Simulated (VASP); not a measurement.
## SnSe: energy above the fitted minimum against volume, fitted and tested on a withheld row

System: SnSe, 4 Sn and 4 Se in the cell, space group Pnma. From the study “A VASP study of SnSe (optB86b-vdW): structure first, properties next”.

Method: Birch-Murnaghan fit, optB86b-vdW; plane waves and PAW (VASP 6.6.1). The other levels ran on the cell relaxed with optB86b-vdW, and without spin-orbit coupling unless named. Semilocal functionals usually underestimate gaps. No search among competing phases was made, and a listed structure need not be the one stable at ambient conditions. All values are for a static lattice at zero temperature.

The table, with one value held back:

```tsv
volume (Å³/atom)	energy above the fitted minimum (eV/atom)
25.5	0.01855
26.043	0.00815
26.585	0.00211
27.128	0.00001
27.67	0.00143
28.213	?
28.755	0.01345
```

Choose a law, fit it, and give the withheld energy above the fitted minimum (volume = 28.213 Å³/atom).

**Law.** Energy against volume follows the Birch–Murnaghan form, which is a polynomial in the Eulerian strain: third order, a cubic in t = (V/27.128)^(−2/3) − 1. In symbols, E = c0 + c1 t + c2 t² + c3 t³, with energy above the fitted minimum in eV/atom.

**Fit.** Least squares on 6 rows gives c0 = 9.4922e-6, c1 = 0.020934, c2 = 9.88155 and c3 = 1.72353.

```tsv
volume (Å³/atom)	t	computed	fit	computed − fit
25.5	0.042122	0.01855	0.018552	-0.000002
26.043	0.027585	0.00815	0.008142	0.000008
26.585	0.013571	0.00211	0.002118	-0.000008
27.128	0	0.00001	0.000009	0.000001
27.67	-0.013102	0.00143	0.001428	0.000002
28.755	-0.038086	0.01345	0.013451	-0.000001
```

The slope vanishes at t = -0.00106, so the minimum lies at V = 27.128 × (1 + t)^(−3/2) = 27.17 Å³/atom. There B = V d²E/dV² = (4/9)(1 + t)² (d²E/dt²) / V = 51.7 GPa.

**Prediction.** At volume = 28.213 Å³/atom, t = -0.025806, so the law predicts 0.006020 eV/atom. The computed value is 0.00602 eV/atom, within one unit of its last digit of the prediction. The row lies between fitted rows, so this is an interpolation. The miss is of the size of the rounding of the printed values.

Wall times in the study that this comes from, which may hold more runs than are used here (VASP, optB86b-vdW, SnSe, 8 atoms, cutoff 400 eV), all on 4 MPI ranks of Intel Xeon 6975P-C (Granite Rapids), shared host:

| run | k-mesh | runs | wall time |
| --- | --- | --- | --- |
| cell relaxation | 2×6×5 | 2 | 1.7 to 22 min each |
| SCF | 2×6×5 | 8 | 34 to 69 s each |
| SCF and bands | 2×6×5 | 1 | 2.7 min |
| SCF and DOS | 3×8×8 | 1 | 99 s |
| finite displacements | 2×6×5 | 1 | 15 min |

[Lines on the potential files, build, host, timing and source positions are cut from VASP's logs without a mark.]

[Logs are printed without paths, hosts, clocks, repeated set-up lines and the standing remarks that a program may print on its own settings, such as how far it seeks lower states.]

[Hosts, paths, dates, database ids (printed as entryN), source tags and the programs' standing remarks are cut or masked in the printed files.]

[A measured line is paired with the nearest computed mode of its activity, which favours agreement.]

[In band tables of VASP the shares of atoms and orbitals are scaled to a sum of 1 inside the atoms' spheres.]
